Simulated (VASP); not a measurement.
# Band gap of LaCuSeO: cutoff, mesh and cell

How far does the LDA gap of LaCuSeO depend on cutoff, mesh and cell? The starting structure is a measured crystal structure from the Crystallography Open Database. The atoms were first relaxed with LDA in that cell, in a run that isn't shown, and the relaxed structure is the one below.

Method: Kohn-Sham DFT with plane waves and PAW; LDA, in VASP 6.6.1.

## (1) The structure

Symmetry: P4/nmm, No. 129, tetragonal system. The conventional cell has a = 4.067 Å, b = 4.067 Å, c = 8.797 Å, α = 90.00°, β = 90.00°, γ = 90.00°. La has 4 O at 2.37 Å nearest. Nearest to Se lie 4 Cu at 2.50 Å. Cu has 4 Se at 2.50 Å nearest. O has 4 La at 2.37 Å nearest. Farther neighbours and most contacts between anions are not listed.

Structure file:

```xyz
8
Lattice="4.0671 0.0000 0.0000 0.0000 4.0671 0.0000 0.0000 0.0000 8.7975" Properties=species:S:1:pos:R:3 pbc="T T T"
La    0.0000    2.0336    7.5793
La    2.0336    0.0000    1.2182
Se    0.0000    2.0336    2.9505
Se    2.0336    0.0000    5.8470
Cu    0.0000    0.0000    4.3987
Cu    2.0336    2.0336    4.3987
O     0.0000    0.0000    0.0000
O     2.0336    2.0336    0.0000
```

## (2) Reference bands

INCAR reads:

```
SYSTEM = LaCuSeO
PREC = Accurate
ENCUT = 460
EDIFF = 1E-06
NELM = 100
ISMEAR = 0
SIGMA = 0.03
LREAL = .FALSE.
ALGO = Normal
GGA = CA
NBANDS = 54
LASPH = .TRUE.
LORBIT = 11
LWAVE = .FALSE.
LCHARG = .FALSE.
KPAR = 8
```

POSCAR reads:

```
LaCuSeO
1.0
    4.0671200000      0.0000000000      0.0000000000
    0.0000000000      4.0671200000      0.0000000000
    0.0000000000      0.0000000000      8.7975000000
La Se Cu O
2 2 2 2
Direct
    0.0000000000      0.5000000000      0.8615238385
    0.5000000000      0.0000000000      0.1384761615
    0.0000000000      0.5000000000      0.3353802101
    0.5000000000      0.0000000000      0.6646197899
    0.0000000000      0.0000000000      0.5000000000
    0.5000000000      0.5000000000      0.5000000000
    0.0000000000      0.0000000000      0.0000000000
    0.5000000000      0.5000000000      0.0000000000
```

KPOINTS reads:

```
Automatic mesh
0
Gamma
6 6 4
0 0 0
```

KPOINTS_OPT reads:

```
Line mode
8
Line-mode
Reciprocal
  0.00000000   0.00000000   0.00000000 GAMMA
  0.00000000   0.50000000   0.00000000 X

  0.00000000   0.50000000   0.00000000 X
  0.50000000   0.50000000   0.00000000 M

  0.50000000   0.50000000   0.00000000 M
  0.00000000   0.00000000   0.00000000 GAMMA

  0.00000000   0.00000000   0.00000000 GAMMA
  0.00000000   0.00000000   0.50000000 Z

  0.00000000   0.00000000   0.50000000 Z
  0.00000000   0.50000000   0.50000000 R

  0.00000000   0.50000000   0.50000000 R
  0.50000000   0.50000000   0.50000000 A

  0.50000000   0.50000000   0.50000000 A
  0.00000000   0.00000000   0.50000000 Z

  0.00000000   0.50000000   0.00000000 X
  0.00000000   0.50000000   0.50000000 R

  0.50000000   0.50000000   0.00000000 M
  0.50000000   0.50000000   0.50000000 A
```

The projector-augmented-wave data sets are La, Se, Cu and O (LDA family, release 64).

Launch:

```console
mpirun -np 8 vasp_std
```

Log:

```text
[banner, memory and clock lines left out]
running    8 mpi-ranks, on    1 nodes
 distrk:  each k-point on    1 cores,    8 groups
 distr:  one band on    1 cores,    1 groups

 POSCAR found type information on POSCAR LaSeCuO
 POSCAR found :  4 types and       8 ions
|                                                                             |
|           W    W    AA    RRRRR   N    N  II  N    N   GGGG   !!!           |
|           W    W   A  A   R    R  NN   N  II  NN   N  G    G  !!!           |
|           W    W  A    A  R    R  N N  N  II  N N  N  G       !!!           |
|           W WW W  AAAAAA  RRRRR   N  N N  II  N  N N  G  GGG   !            |
|           WW  WW  A    A  R   R   N   NN  II  N   NN  G    G                |
|           W    W  A    A  R    R  N    N  II  N    N   GGGG   !!!           |
|                                                                             |
|     For optimal performance we recommend to set                             |
|       NCORE = 2 up to number-of-cores-per-socket                            |
|     NCORE specifies how many cores store one orbital (NPAR=cpu/NCORE).      |
|     This setting can greatly improve the performance of VASP for DFT.       |
|     The default, NCORE=1 might be grossly inefficient on modern             |
|     multi-core architectures or massively parallel machines. Do your        |
|     Unfortunately you need to use the default for GW and RPA                |
|     calculations (for HF NCORE is supported but not extensively tested      |
|     yet).                                                                   |
|                                                                             |

 LDA part: xc-table for (Slater(with rela. corr.)+CA(PZ))
 , standard interpolation
 POSCAR, INCAR and KPOINTS ok, starting setup
 FFT: planning ... GRIDC
 FFT: planning ... GRID_SOFT
 FFT: planning ... GRID
 WAVECAR not read
 entering main loop
       N       E                     dE             d eps       ncg     rms          rms(c)
DAV:   1     0.698021896498E+03    0.69802E+03   -0.22582E+04  3378   0.171E+03
DAV:   2     0.119110357749E+03   -0.57891E+03   -0.50280E+03  3502   0.354E+02
DAV:   3    -0.429689528344E+02   -0.16208E+03   -0.14613E+03  4104   0.193E+02
DAV:   4    -0.647952526339E+02   -0.21826E+02   -0.20409E+02  5184   0.733E+01
DAV:   5    -0.663767896281E+02   -0.15815E+01   -0.15207E+01  5738   0.213E+01    0.361E+01
DAV:   6    -0.935183125728E+02   -0.27142E+02   -0.66439E+02  5044   0.297E+02    0.319E+01
DAV:   7    -0.643215514986E+02    0.29197E+02   -0.13795E+02  5508   0.119E+02    0.153E+01
DAV:   8    -0.582079701580E+02    0.61136E+01   -0.17746E+01  5666   0.515E+01    0.688E+00
DAV:   9    -0.576344935032E+02    0.57348E+00   -0.50726E+00  5832   0.152E+01    0.498E+00
DAV:  10    -0.566636698459E+02    0.97082E+00   -0.23382E+00  5416   0.315E+01    0.114E+00
DAV:  11    -0.567996936649E+02   -0.13602E+00   -0.16983E+00  6034   0.737E+00    0.149E+00
DAV:  12    -0.567835108953E+02    0.16183E-01   -0.33292E-01  5660   0.803E+00    0.823E-01
DAV:  13    -0.567829673262E+02    0.54357E-03   -0.92363E-02  5712   0.280E+00    0.451E-01
DAV:  14    -0.567783607766E+02    0.46065E-02   -0.13333E-02  6000   0.150E+00    0.254E-01
DAV:  15    -0.567783018962E+02    0.58880E-04   -0.15213E-02  5584   0.104E+00    0.133E-01
DAV:  16    -0.567782230152E+02    0.78881E-04   -0.19564E-03  5272   0.383E-01    0.807E-02
DAV:  17    -0.567781386116E+02    0.84404E-04   -0.26887E-04  6016   0.165E-01    0.231E-02
DAV:  18    -0.567781440910E+02   -0.54794E-05   -0.22214E-04  5776   0.158E-01    0.204E-02
DAV:  19    -0.567781415559E+02    0.25351E-05   -0.48000E-05  5608   0.564E-02    0.134E-02
DAV:  20    -0.567781404907E+02    0.10652E-05   -0.71975E-06  4432   0.161E-02    0.886E-03
DAV:  21    -0.567781391235E+02    0.13672E-05   -0.31387E-06  4280   0.206E-02    0.145E-03
DAV:  22    -0.567781396866E+02   -0.56316E-06   -0.63470E-06  3544   0.102E-02
   1 F= -.56778140E+02 E0= -.56778140E+02  d E =-.178259E-22
 Start KPOINTS_OPT (optional k-point list driver)
k-point batch [1-30\72]
       N       E                     dE             ncg
DAV:   1     0.191576298697E+05   -0.13023E+05     3372
DAV:   2     0.218215349894E+04   -0.16975E+05     3408
DAV:   3    -0.231217237581E+04   -0.44943E+04     3958
DAV:   4    -0.297966710075E+04   -0.66749E+03     5320
DAV:   5    -0.301684451189E+04   -0.37177E+02     5866
DAV:   6    -0.301916777374E+04   -0.23233E+01     5664
DAV:   7    -0.301932424854E+04   -0.15647E+00     5840
DAV:   8    -0.301933558929E+04   -0.11341E-01     5736
DAV:   9    -0.301933612821E+04   -0.53892E-03     5840
DAV:  10    -0.301933616554E+04   -0.37326E-04     5264
DAV:  11    -0.301933616717E+04   -0.16308E-05     3240
DAV:  12    -0.301933616748E+04   -0.30603E-06     2304
[...]
k-point batch [61-72\72]
       N       E                     dE             ncg
DAV:   1     0.365953091955E+05   -0.16683E+05     1310
DAV:   2     0.298938166713E+05   -0.67015E+04     1384
DAV:   3     0.280865514610E+05   -0.18073E+04     1590
DAV:   4     0.278195432443E+05   -0.26701E+03     2074
DAV:   5     0.278039700599E+05   -0.15573E+02     2400
DAV:   6     0.278029345850E+05   -0.10355E+01     2352
DAV:   7     0.278028720739E+05   -0.62511E-01     2352
DAV:   8     0.278028681958E+05   -0.38781E-02     2360
DAV:   9     0.278028680136E+05   -0.18219E-03     2384
DAV:  10     0.278028680029E+05   -0.10726E-04     2064
DAV:  11     0.278028680024E+05   -0.46160E-06     1360
```

The job ended after 51 s (8 MPI ranks of Intel Xeon 6975P-C (Granite Rapids), shared host; peak memory 3.6 GiB).

Lines that name or quote the potential files are left out of all logs, and their timing lines are given in words.

OUTCAR, selected parts (step 2):

```text
ion  position               nearest neighbor table
   1  0.000  0.500  0.862-   7 2.37   8 2.37   7 2.37   8 2.37
   2  0.500  0.000  0.138-   7 2.37   8 2.37   8 2.37   7 2.37
   3  0.000  0.500  0.335-   5 2.50   6 2.50   5 2.50   6 2.50
   4  0.500  0.000  0.665-   5 2.50   6 2.50   6 2.50   5 2.50
   5  0.000  0.000  0.500-   3 2.50   4 2.50   3 2.50   4 2.50
   6  0.500  0.500  0.500-   3 2.50   4 2.50   4 2.50   3 2.50
   7  0.000  0.000  0.000-   1 2.37   2 2.37   1 2.37   2 2.37
   8  0.500  0.500  0.000-   1 2.37   2 2.37   2 2.37   1 2.37

  LATTYP: Found a simple tetragonal cell.
 ALAT       =     4.0671200000
 C/A-ratio  =     2.1630785421

 Subroutine GETGRP returns: Found 16 space group operations
 (whereof  8 operations were pure point group operations)

The static configuration has the point symmetry D_2d.
 The point group associated with its full space group is D_4h.

 Found     30 irreducible k-points:

   k-points           NKPTS =     30   k-points in BZ     NKDIM =     30   number of bands    NBANDS=     54

   dimension x,y,z NGX =    28 NGY =   28 NGZ =   64
   dimension x,y,z NGXF=    56 NGYF=   56 NGZF=  128

   ENCUT  =  460.0 eV  33.81 Ry    5.81 a.u.   7.11  7.11 15.38*2*pi/ulx,y,z

   NELECT =      68.0000    total number of electrons

 k-points in reciprocal lattice and weights: Automatic mesh
   0.00000000  0.00000000  0.00000000       0.007
   0.16666667  0.00000000  0.00000000       0.028
   0.33333333  0.00000000  0.00000000       0.028
   0.50000000  0.00000000  0.00000000       0.014
   0.16666667  0.16666667  0.00000000       0.028
   0.33333333  0.16666667  0.00000000       0.056
   0.50000000  0.16666667  0.00000000       0.028
   0.33333333  0.33333333  0.00000000       0.028
   0.50000000  0.33333333  0.00000000       0.028
[...]
0.50000000  0.33333333  0.50000000       0.028
   0.50000000  0.50000000  0.50000000       0.007

 average (electrostatic) potential at core
       1 -96.3439       2 -96.3439       3 -57.5819       4 -57.5819       5 -64.5192
       6 -64.5192       7 -69.2442       8 -69.2442

 E-fermi :   7.0894

 k-point     1 :       0.0000    0.0000    0.0000
  band No.  band energies     occupation
    ...
     30       5.2538      2.00000
     31       5.3890      2.00000
     32       6.4098      2.00000
     33       6.8904      2.00000
     34       6.8904      2.00000
     35       8.3097      0.00000
     36       8.3113      0.00000
     37       8.7936      0.00000
     38       8.9130      0.00000
     39       9.3888      0.00000
    ...

 k-point     2 :       0.1667    0.0000    0.0000
  band No.  band energies     occupation
    ...
     30       5.0513      2.00000
     31       5.6043      2.00000
     32       6.3041      2.00000
     33       6.3341      2.00000
     34       6.7884      2.00000
     35       8.6313      0.00000
     36       8.7239      0.00000
     37       9.2864      0.00000
     38       9.4155      0.00000
     39       9.4414      0.00000
    ...

 k-point     3 :       0.3333    0.0000    0.0000
  band No.  band energies     occupation
    ...
     30       4.7805      2.00000
     31       5.8711      2.00000
     32       5.9731      2.00000
     33       6.0811      2.00000
     34       6.5127      2.00000
     35       8.8053      0.00000
     36       8.9521      0.00000
     37       9.1441      0.00000
     38       9.3697      0.00000
     39       9.6013      0.00000
    ...

  Total       -5.8082548     -5.8082548     -4.9279395      0.0000000      0.0000000      0.0000000
  in kB      -63.9474155    -63.9474155    -54.2553666      0.0000000      0.0000000      0.0000000
  external PRESSURE =     -60.7167325 kB  Pullay stress =       0.0000000 kB

  energy-cutoff  :      460.00
  volume of cell :      145.52
      direct lattice vectors                 reciprocal lattice vectors
     4.067120000  0.000000000  0.000000000     0.245874230  0.000000000  0.000000000
     0.000000000  4.067120000  0.000000000     0.000000000  0.245874230  0.000000000
     0.000000000  0.000000000  8.797500000     0.000000000  0.000000000  0.113668656

 POSITION                                       TOTAL-FORCE (eV/Angst)
 -----------------------------------------------------------------------------------
      0.00000      2.03356      7.57926        -0.000000      0.000000      0.009889
      2.03356      0.00000      1.21824        -0.000000     -0.000000     -0.009889
      0.00000      2.03356      2.95051        -0.000000      0.000000     -0.002595
      2.03356      0.00000      5.84699        -0.000000      0.000000      0.002595
      0.00000      0.00000      4.39875        -0.000000      0.000000      0.000000
      2.03356      2.03356      4.39875         0.000000      0.000000      0.000000
      0.00000      0.00000      0.00000        -0.000000      0.000000      0.000000
      2.03356      2.03356      0.00000        -0.000000     -0.000000      0.000000
 -----------------------------------------------------------------------------------
    total drift:                                0.000000      0.000000      0.000000

  FREE ENERGIE OF THE ION-ELECTRON SYSTEM (eV)
  ---------------------------------------------------
  free  energy   TOTEN  =       -56.7781396866 eV

  energy  without entropy=      -56.7781396866  energy(sigma->0) =      -56.77813969

 total charge
# of ion       s       p       d       f       tot
--------------------------------------------------
    1        2.033   5.664   0.655   0.254   8.606
    2        2.033   5.664   0.655   0.254   8.606
    3        1.435   2.392   0.047   0.000   3.873
    4        1.435   2.392   0.047   0.000   3.873
    5        0.345   0.324   9.286   0.000   9.955
    6        0.345   0.324   9.286   0.000   9.955
    7        1.566   3.448   0.000   0.000   5.014
    8        1.566   3.448   0.000   0.000   5.014
--------------------------------------------------
tot         10.758  23.655  19.975   0.508  54.895

[... 3 further parts left out ...]
```

Spin-orbit coupling is off here; with elements this heavy it can split and shift levels by tenths of an eV. At this level the cell is under a tension of 6.1 GPa, so at these settings it is away from equilibrium.

The reference gap is 1.419 eV.

## (3) Bands with cell and atoms relaxed by LDA

Against step 2 the input has another starting structure. The cell comes from a relaxation at this level, not shown (135.39 Å³).

INCAR is that of step 2.

POSCAR reads:

```
LaCuSeO
1.0
    3.9812447203      0.0000000000      0.0000000000
    0.0000000000      3.9812447203      0.0000000000
    0.0000000000      0.0000000000      8.5417162377
La Se Cu O
2 2 2 2
Direct
    0.0000000000      0.5000000000      0.8559653389
    0.5000000000      0.0000000000      0.1440346611
    0.0000000000      0.5000000000      0.3315176332
    0.5000000000      0.0000000000      0.6684823668
    0.0000000000      0.0000000000      0.5000000000
    0.5000000000      0.5000000000      0.5000000000
    0.0000000000      0.0000000000      0.0000000000
    0.5000000000      0.5000000000      0.0000000000
```

KPOINTS is that of step 2.

KPOINTS_OPT is that of step 2.

Launch:

```console
mpirun -np 8 vasp_std
```

Log:

```text
[banner, memory and clock lines left out]
running    8 mpi-ranks, on    1 nodes
[...]
[... a notice as in an earlier step ...]

 LDA part: xc-table for (Slater(with rela. corr.)+CA(PZ))
 , standard interpolation
 POSCAR, INCAR and KPOINTS ok, starting setup
[...]
entering main loop
       N       E                     dE             d eps       ncg     rms          rms(c)
DAV:   1     0.697131204587E+03    0.69713E+03   -0.22569E+04  3372   0.174E+03
DAV:   2     0.119443587864E+03   -0.57769E+03   -0.50013E+03  3486   0.359E+02
DAV:   3    -0.437345900821E+02   -0.16318E+03   -0.14530E+03  4104   0.195E+02
DAV:   4    -0.659365115307E+02   -0.22202E+02   -0.20842E+02  5106   0.753E+01
[...]
DAV:  18    -0.569656662709E+02    0.14108E-04   -0.46899E-05  5616   0.111E-01    0.108E-02
DAV:  19    -0.569656660059E+02    0.26504E-06   -0.17100E-05  5392   0.225E-02    0.428E-03
DAV:  20    -0.569656660748E+02   -0.68945E-07   -0.19834E-06  2528   0.176E-02
   1 F= -.56965666E+02 E0= -.56965666E+02  d E =-.541305E-19
 Start KPOINTS_OPT (optional k-point list driver)
k-point batch [1-30\72]
       N       E                     dE             ncg
DAV:   1     0.209060718062E+05   -0.11838E+05     3340
DAV:   2     0.381497912014E+04   -0.17091E+05     3376
DAV:   3    -0.893807506101E+03   -0.47088E+04     4010
DAV:   4    -0.155538173467E+04   -0.66157E+03     5214
[...]
DAV:   9    -0.159521713524E+04   -0.43175E-03     5816
DAV:  10    -0.159521715887E+04   -0.23630E-04     5272
DAV:  11    -0.159521715968E+04   -0.81548E-06     3296
[...]
k-point batch [61-72\72]
       N       E                     dE             ncg
DAV:   1     0.381542901989E+05   -0.16313E+05     1340
DAV:   2     0.313929537193E+05   -0.67613E+04     1360
DAV:   3     0.295253207365E+05   -0.18676E+04     1602
DAV:   4     0.292594360456E+05   -0.26588E+03     2040
[...]
DAV:   9     0.292433361301E+05   -0.17718E-03     2320
DAV:  10     0.292433361188E+05   -0.11294E-04     2112
DAV:  11     0.292433361185E+05   -0.37075E-06     1320
```

Run time: 42 s. Hardware: 8 MPI ranks; peak memory 3.4 GiB; 5.5 min of CPU time.

From OUTCAR (step 3):

```text
  Total       -0.2874674     -0.2874674     -0.2950266      0.0000000      0.0000000      0.0000000
  in kB       -3.4018592     -3.4018592     -3.4913131      0.0000000      0.0000000      0.0000000
  external PRESSURE =      -3.4316772 kB  Pullay stress =       0.0000000 kB

 POSITION                                       TOTAL-FORCE (eV/Angst)
 -----------------------------------------------------------------------------------
      0.00000      1.99062      7.31141        -0.000000     -0.000000      0.003092
      1.99062      0.00000      1.23030        -0.000000     -0.000000     -0.003092
      0.00000      1.99062      2.83173        -0.000000     -0.000000      0.002238
      1.99062      0.00000      5.70999         0.000000     -0.000000     -0.002238
      0.00000      0.00000      4.27086        -0.000000     -0.000000      0.000000
      1.99062      1.99062      4.27086         0.000000      0.000000      0.000000
      0.00000      0.00000      0.00000        -0.000000      0.000000      0.000000
      1.99062      1.99062      0.00000        -0.000000     -0.000000      0.000000
 -----------------------------------------------------------------------------------
    total drift:                                0.000000      0.000000      0.000000

  FREE ENERGIE OF THE ION-ELECTRON SYSTEM (eV)
  ---------------------------------------------------
  free  energy   TOTEN  =       -56.9656660748 eV

  energy  without entropy=      -56.9656660748  energy(sigma->0) =      -56.96566607

[... 1 part as in an earlier step ...]

[... 2 further parts left out ...]
[key lines of the parts left out:]
E-fermi :   7.7992
```

With cell and atoms relaxed by LDA the gap is 1.370 eV, -0.049 eV from the reference.

(Continued in part 2 of 2.)

[Lines on the potential files, build, host, timing and source positions are cut from VASP's logs without a mark.]

[Logs are printed without paths, hosts, clocks, repeated set-up lines and the standing remarks that a program may print on its own settings, such as how far it seeks lower states.]

[Hosts, paths, dates, database ids (printed as entryN), source tags and the programs' standing remarks are cut or masked in the printed files.]
